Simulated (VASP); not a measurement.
# A single sheet of ZrBrN in VASP

Wanted: how a single sheet of ZrBrN relaxes, and what it costs to take an electron out.

Program: VASP 6.6.1. Level of theory: PBEsol; plane waves and PAW (Br, Zr_sv, N). Results are calculated unless marked as measured.

## 1. The starting structure

The cell holds 6 atoms: 2 Br, 2 Zr and 2 N. Its edges and angles: a = 3.581 Å, b = 4.116 Å, c = 21.091 Å, α = 90.0°, β = 90.0°, γ = 90.0°. It derives from ZrBrN. 1 sheet cut from a layered arrangement of the crystal. Vacuum lies along c.

Coordinates:

```cif
data_structure
_symmetry_space_group_name_H-M 'P 1'
_symmetry_Int_Tables_number 1
_cell_length_a 3.5810
_cell_length_b 4.1160
_cell_length_c 21.0907
_cell_angle_alpha 90.000
_cell_angle_beta 90.000
_cell_angle_gamma 90.000
_cell_volume 310.86
loop_
_atom_site_label
_atom_site_type_symbol
_atom_site_fract_x
_atom_site_fract_y
_atom_site_fract_z
_atom_site_occupancy
Br1 Br 0.50000 0.50000 0.64439 1
Br2 Br 0.00000 0.00000 0.35561 1
Zr3 Zr 0.00000 0.50000 0.53919 1
Zr4 Zr 0.50000 0.00000 0.46081 1
N5 N 0.00000 0.00000 0.51444 1
N6 N 0.50000 0.50000 0.48556 1
```

## 2. Surface relaxation

All atoms relax at the fixed cell.

INCAR reads:

```
SYSTEM = ZrBrN
PREC = Normal
ENCUT = 400
EDIFF = 1E-05
NELM = 120
ISMEAR = 0
SIGMA = 0.05
LREAL = .FALSE.
ALGO = Fast
GGA = PS
NBANDS = 30
LORBIT = 11
LWAVE = .FALSE.
LCHARG = .FALSE.
KPAR = 2
IBRION = 2
NSW = 40
ISIF = 2
EDIFFG = -0.03
POTIM = 0.4
MAXMIX = 40
IDIPOL = 3
LDIPOL = .TRUE.
DIPOL = 0.5 0.5 0.5
```

POSCAR reads:

```
ZrBrN
1.0
    3.5810000000      0.0000000000      0.0000000000
    0.0000000000      4.1160000000      0.0000000000
    0.0000000000      0.0000000000     21.0907000000
Br Zr N
2 2 2
Direct
    0.5000000000      0.5000000000      0.6443930260
    0.0000000000      0.0000000000      0.3556069740
    0.0000000000      0.5000000000      0.5391923930
    0.5000000000      0.0000000000      0.4608076070
    0.0000000000      0.0000000000      0.5144393030
    0.5000000000      0.5000000000      0.4855606970
```

KPOINTS reads:

```
Automatic mesh
0
Gamma
7 6 1
0 0 0
```

The projector-augmented-wave data sets are Br, Zr_sv and N (PBE family, release 64).

Command:

```sh
> mpirun -np 2 vasp_std
```

Output:

```text
[banner, memory and clock lines left out]
running    2 mpi-ranks, on    1 nodes
 distrk:  each k-point on    1 cores,    2 groups
 distr:  one band on    1 cores,    1 groups

 POSCAR found type information on POSCAR BrZrN
 POSCAR found :  3 types and       6 ions
|                                                                             |
|               ----> ADVICE to this user running VASP <----                  |
|                                                                             |
|     You enforced a specific xc type in the INCAR file but a different       |
|     [... a line on the potential file left out ...]
|     I HOPE YOU KNOW WHAT YOU ARE DOING!                                     |
|                                                                             |

 LDA part: xc-table for (Slater+PW92), standard interpolation
 POSCAR, INCAR and KPOINTS ok, starting setup
 FFT: planning ... GRIDC
 FFT: planning ... GRID_SOFT
 FFT: planning ... GRID
 WAVECAR not read
 entering main loop
       N       E                     dE             d eps       ncg     rms          rms(c)
DAV:   1     0.396049503917E+03    0.39605E+03   -0.19935E+04  1160   0.108E+03
DAV:   2    -0.672678571134E+01   -0.40278E+03   -0.39300E+03  1314   0.304E+02
DAV:   3    -0.554042716524E+02   -0.48677E+02   -0.48122E+02  1416   0.991E+01
DAV:   4    -0.583589734066E+02   -0.29547E+01   -0.29474E+01  1434   0.232E+01
DAV:   5    -0.584634077660E+02   -0.10443E+00   -0.10442E+00  1386   0.356E+00    0.352E+01
RMM:   6    -0.486667263008E+02    0.97967E+01   -0.40982E+01  1028   0.255E+01    0.156E+01
RMM:   7    -0.490087188915E+02   -0.34199E+00   -0.75113E+00  1288   0.110E+01    0.545E+00
RMM:   8    -0.490280438815E+02   -0.19325E-01   -0.10804E+00  1374   0.440E+00    0.125E+00
RMM:   9    -0.490630216141E+02   -0.34978E-01   -0.50519E-01  1541   0.230E+00    0.767E-01
RMM:  10    -0.490709525617E+02   -0.79309E-02   -0.15191E-01  1409   0.166E+00    0.510E-01
RMM:  11    -0.490753463661E+02   -0.43938E-02   -0.84354E-02  1503   0.108E+00    0.320E-01
RMM:  12    -0.490779365876E+02   -0.25902E-02   -0.32993E-02  1536   0.679E-01    0.138E-01
RMM:  13    -0.490798875132E+02   -0.19509E-02   -0.19115E-02  1564   0.481E-01    0.859E-02
RMM:  14    -0.490806839858E+02   -0.79647E-03   -0.64943E-03  1603   0.302E-01    0.456E-02
RMM:  15    -0.490810823013E+02   -0.39832E-03   -0.34765E-03  1509   0.194E-01    0.544E-02
RMM:  16    -0.490812689380E+02   -0.18664E-03   -0.14233E-03  1507   0.154E-01    0.223E-02
RMM:  17    -0.490813547931E+02   -0.85855E-04   -0.87259E-04  1357   0.102E-01    0.413E-02
RMM:  18    -0.490814106557E+02   -0.55863E-04   -0.34870E-04  1302   0.761E-02    0.257E-02
RMM:  19    -0.490814451954E+02   -0.34540E-04   -0.19700E-04  1166   0.545E-02    0.136E-02
RMM:  20    -0.490814564186E+02   -0.11223E-04   -0.89798E-05  1007   0.410E-02    0.111E-02
RMM:  21    -0.490814621386E+02   -0.57200E-05   -0.50979E-05   944   0.328E-02
   1 F= -.49081462E+02 E0= -.49081462E+02  d E =-.490815E+02
 curvature:   0.00 expect dE= 0.000E+00 dE for cont linesearch  0.000E+00
 trial: gam= 0.00000 g(F)=  0.333E+00 g(S)=  0.000E+00 ort = 0.000E+00 (trialstep = 0.100E+01)
 search vector abs. value=  0.333E+00
 bond charge predicted
       N       E                     dE             d eps       ncg     rms          rms(c)
DAV:   1    -0.491276082177E+02   -0.46152E-01   -0.42874E+01  1032   0.475E+01    0.225E+00
RMM:   2    -0.492404992176E+02   -0.11289E+00   -0.15999E+00  1033   0.873E+00    0.249E+00
RMM:   3    -0.492527848283E+02   -0.12286E-01   -0.20726E-01  1038   0.340E+00    0.133E+00
RMM:   4    -0.492549355846E+02   -0.21508E-02   -0.82482E-02  1188   0.167E+00    0.832E-01
RMM:   5    -0.492814740208E+02   -0.26538E-01   -0.75272E-02  1218   0.200E+00    0.219E+00
RMM:   6    -0.492657978610E+02    0.15676E-01   -0.13509E-02  1218   0.757E-01    0.165E+00
RMM:   7    -0.492485279746E+02    0.17270E-01   -0.44597E-02  1240   0.122E+00    0.393E-01
RMM:   8    -0.492485742184E+02   -0.46244E-04   -0.83340E-03  1379   0.513E-01    0.203E-01
RMM:   9    -0.492486582032E+02   -0.83985E-04   -0.20312E-03  1502   0.236E-01    0.104E-01
RMM:  10    -0.492488638224E+02   -0.20562E-03   -0.92050E-04  1482   0.133E-01    0.541E-02
RMM:  11    -0.492489314298E+02   -0.67607E-04   -0.30790E-04  1308   0.720E-02    0.376E-02
RMM:  12    -0.492489516237E+02   -0.20194E-04   -0.11476E-04  1150   0.469E-02    0.334E-02
RMM:  13    -0.492489593584E+02   -0.77347E-05   -0.65533E-05  1076   0.375E-02
   2 F= -.49248959E+02 E0= -.49248959E+02  d E =-.167497E+00
[... from here on, the cycles between the ionic steps are left out ...]
   3 F= -.49249009E+02 E0= -.49249009E+02  d E =-.167547E+00
   4 F= -.49259448E+02 E0= -.49259448E+02  d E =-.104391E-01
   5 F= -.49268368E+02 E0= -.49268368E+02  d E =-.193588E-01
   6 F= -.49268697E+02 E0= -.49268697E+02  d E =-.196880E-01
   7 F= -.49270102E+02 E0= -.49270102E+02  d E =-.140505E-02
   8 F= -.49270686E+02 E0= -.49270686E+02  d E =-.198885E-02
   9 F= -.49270992E+02 E0= -.49270992E+02  d E =-.305536E-03
 trial-energy change:   -0.000306  1 .order   -0.000315   -0.001333    0.000703
 step:   1.0396(harm=  1.0396)  dis= 0.00393  next Energy=   -49.271122 (dE=-0.436E-03)
 bond charge predicted
       N       E                     dE             d eps       ncg     rms          rms(c)
DAV:   1    -0.492710407020E+02   -0.51407E-04   -0.48462E-02   978   0.137E+00    0.785E-02
RMM:   2    -0.492710906300E+02   -0.49928E-04   -0.82531E-04   985   0.182E-01    0.227E-02
RMM:   3    -0.492711053537E+02   -0.14724E-04   -0.13287E-04  1035   0.585E-02    0.589E-03
RMM:   4    -0.492711061740E+02   -0.82024E-06   -0.18860E-05   638   0.211E-02
  10 F= -.49271106E+02 E0= -.49271106E+02  d E =-.420107E-03
 curvature:  -0.93 expect dE=-0.153E-05 dE for cont linesearch -0.142E-05
 trial: gam=-0.02444 g(F)=  0.164E-05 g(S)=  0.000E+00 ort = 0.480E-04 (trialstep = 0.148E+01)
 search vector abs. value=  0.195E-06
 reached required accuracy - stopping structural energy minimisation
```

It took 2.6 min on 2 MPI ranks of Intel Xeon Platinum 8259CL at 2.50GHz (Skylake/Cascade Lake), shared host; peak memory 0.51 GiB; 5.1 min of CPU time.

Lines that name or quote the potential files are left out of all logs, and their timing lines are given in words.

Parts of OUTCAR (step 2):

```text
ion  position               nearest neighbor table
   1  0.500  0.500  0.644-   3 2.85   3 2.85
   2  0.000  0.000  0.356-   4 2.85   4 2.85
   3  0.000  0.500  0.539-   6 2.12   6 2.12   5 2.12   5 2.12   1 2.85   1 2.85   4 3.19   4 3.19
                             4 3.19   4 3.19
   4  0.500  0.000  0.461-   5 2.12   5 2.12   6 2.12   6 2.12   2 2.85   2 2.85   3 3.19   3 3.19
                             3 3.19   3 3.19
   5  0.000  0.000  0.514-   4 2.12   4 2.12   3 2.12   3 2.12
   6  0.500  0.500  0.486-   3 2.12   3 2.12   4 2.12   4 2.12

  LATTYP: Found a simple orthorhombic cell.
 ALAT       =     3.5810000000
 B/A-ratio  =     1.1493996090
 C/A-ratio  =     5.8896118403

 Subroutine GETGRP returns: Found  8 space group operations
 (whereof  4 operations were pure point group operations)

The static configuration has the point symmetry C_2v.
 The point group associated with its full space group is D_2h.

 Found     16 irreducible k-points:

   k-points           NKPTS =     16   k-points in BZ     NKDIM =     16   number of bands    NBANDS=     30

   dimension x,y,z NGX =    18 NGY =   20 NGZ =  108
   dimension x,y,z NGXF=    36 NGYF=   40 NGZF=  216

   ENCUT  =  400.0 eV  29.40 Ry    5.42 a.u.   5.84  6.71 34.39*2*pi/ulx,y,z

   NELECT =      48.0000    total number of electrons

 k-points in reciprocal lattice and weights: Automatic mesh
   0.00000000  0.00000000  0.00000000       0.024
   0.14285714  0.00000000  0.00000000       0.048
   0.28571429  0.00000000  0.00000000       0.048
   0.42857143  0.00000000  0.00000000       0.048
   0.00000000  0.16666667  0.00000000       0.048
   0.14285714  0.16666667  0.00000000       0.095
   0.28571429  0.16666667  0.00000000       0.095
   0.42857143  0.16666667  0.00000000       0.095
   0.00000000  0.33333333  0.00000000       0.048
[...]
0.28571429  0.50000000  0.00000000       0.048
   0.42857143  0.50000000  0.00000000       0.048

 dipolmoment           0.000000      0.000000      0.000000 electrons x Angstroem

 average (electrostatic) potential at core
       1 -67.1176       2 -67.1176       3 -85.2503       4 -85.2503       5 -69.5504
       6 -69.5504

 E-fermi :  -2.1547

 k-point     1 :       0.0000    0.0000    0.0000
  band No.  band energies     occupation
    ...
     20      -3.9928      2.00000
     21      -3.8444      2.00000
     22      -3.4493      2.00000
     23      -2.9273      2.00000
     24      -2.4203      2.00000
     25      -0.6785      0.00000
     26       0.8120      0.00000
     27       0.8803      0.00000
     28       1.8629      0.00000
     29       1.9496      0.00000
    ...

 k-point     2 :       0.1429    0.0000    0.0000
  band No.  band energies     occupation
    ...
     20      -4.0644      2.00000
     21      -4.0066      2.00000
     22      -3.7995      2.00000
     23      -3.4074      2.00000
     24      -2.9284      2.00000
     25      -0.1047      0.00000
     26       1.1738      0.00000
     27       1.2262      0.00000
     28       1.8416      0.00000
     29       1.8877      0.00000
    ...

 k-point     3 :       0.2857    0.0000    0.0000
  band No.  band energies     occupation
    ...
     20      -4.4639      2.00000
     21      -3.7960      2.00000
     22      -3.6599      2.00000
     23      -3.3812      2.00000
     24      -3.2889      2.00000
     25       0.6573      0.00000
     26       1.0011      0.00000
     27       1.3856      0.00000
     28       1.6517      0.00000
     29       1.8920      0.00000
    ...

  Total       -0.8935232     -1.2947617     -1.0751591      0.0000000      0.0000000      0.0000000
  in kB       -4.6051707     -6.6731324     -5.5413122      0.0000000      0.0000000      0.0000000
  external PRESSURE =      -5.6065384 kB  Pullay stress =       0.0000000 kB

  energy-cutoff  :      400.00
  volume of cell :      310.86
      direct lattice vectors                 reciprocal lattice vectors
     3.581000000  0.000000000  0.000000000     0.279251606  0.000000000  0.000000000
     0.000000000  4.116000000  0.000000000     0.000000000  0.242954325  0.000000000
     0.000000000  0.000000000 21.090700000     0.000000000  0.000000000  0.047414263

 POSITION                                       TOTAL-FORCE (eV/Angst)
 -----------------------------------------------------------------------------------
      1.79050      2.05800     13.49945         0.000000      0.000000     -0.003897
      0.00000      0.00000      7.59125         0.000000      0.000000      0.003897
      0.00000      2.05800     11.42016         0.000000      0.000000      0.000550
      1.79050      0.00000      9.67054         0.000000      0.000000     -0.000550
      0.00000      0.00000     10.83335         0.000000      0.000000      0.002396
      1.79050      2.05800     10.25735         0.000000      0.000000     -0.002396
 -----------------------------------------------------------------------------------
    total drift:                                0.000000      0.000000      0.000000

  FREE ENERGIE OF THE ION-ELECTRON SYSTEM (eV)
  ---------------------------------------------------
  free  energy   TOTEN  =       -49.2711061740 eV

  energy  without entropy=      -49.2711061740  energy(sigma->0) =      -49.27110617

 reached required accuracy - stopping structural energy minimisation

 vacuum level on the upper side and lower side of the slab         3.837         3.837

 total charge
# of ion       s       p       d       tot
------------------------------------------
    1        1.604   3.255   0.014   4.873
    2        1.604   3.255   0.014   4.873
    3        2.186   6.038   1.564   9.789
    4        2.186   6.038   1.564   9.789
    5        1.271   2.451   0.000   3.722
    6        1.271   2.451   0.000   3.722
--------------------------------------------------
tot         10.124  23.487   3.157  36.768

[... 3 further parts left out ...]
```

The gap is read on the k-mesh alone, so it is an upper bound where the band edges lie off the mesh. The PAW data sets were made with PBE, which is usual practice but a small mismatch for other functionals. The run keeps the 8 symmetry operations of its start, so it cannot find a distortion of lower symmetry.

Step by step:

| step | energy less that of the first step (eV) | largest force (eV/Å) |
| --- | --- | --- |
| 1 | 0.0000 | 1.8111 |
| 2 | -0.1675 | 0.2867 |
| 3 | -0.1675 | 0.3012 |
| 4 | -0.1780 | 0.2181 |
| 5 | -0.1869 | 0.0787 |
| 6 | -0.1872 | 0.1079 |
| 7 | -0.1886 | 0.0670 |
| 8 | -0.1892 | 0.0915 |
| 9 | -0.1895 | 0.0481 |
| 10 | -0.1896 | 0.0039 |

The atoms that moved most (Å):

| atom | dx | dy | dz | length |
| --- | --- | --- | --- | --- |
| Br1 | 0.000 | 0.000 | -0.091 | 0.091 |
| Br2 | 0.000 | 0.000 | 0.091 | 0.091 |
| Zr4 | 0.000 | 0.000 | -0.048 | 0.048 |
| Zr3 | 0.000 | 0.000 | 0.048 | 0.048 |
| N6 | 0.000 | 0.000 | 0.017 | 0.017 |
| N5 | 0.000 | 0.000 | -0.017 | 0.017 |

The relaxed structure:

```
Br Zr N
1.0
     3.58100    0.00000    0.00000
     0.00000    4.11600    0.00000
     0.00000    0.00000   21.09070
Br Zr N
2 2 2
Direct
  0.50000 0.50000 0.64007
  0.00000 0.00000 0.35993
  0.00000 0.50000 0.54148
  0.50000 0.00000 0.45852
  0.00000 0.00000 0.51366
  0.50000 0.50000 0.48634
```

This step gave:

| Quantity | Value |
| --- | --- |
| electronic cycles | 79 |
| electrons | 48 |
| free energy (TOTEN) | -49.27 eV |
| Fermi energy | -2.155 eV |
| metallic | no |
| dipole moment | 0, 0, 0 e·Å |
| gap on the k-mesh | 1.742 eV |
| least direct gap on the k-mesh | 1.742 eV |

The run ended after 10 ionic steps, 0.190 eV below its first step, once the forces on the free atoms met EDIFFG = -0.03.

(Part 1 of 2 ends here.)

[Lines on the potential files, build, host, timing and source positions are cut from VASP's logs without a mark.]

[Logs are printed without paths, hosts, clocks, repeated set-up lines and the standing remarks that a program may print on its own settings, such as how far it seeks lower states.]

[Hosts, paths, dates, database ids (printed as entryN), source tags and the programs' standing remarks are cut or masked in the printed files.]

[Runs that stopped without an error message from VASP are left out.]

[In band tables of VASP the shares of atoms and orbitals are scaled to a sum of 1 inside the atoms' spheres.]
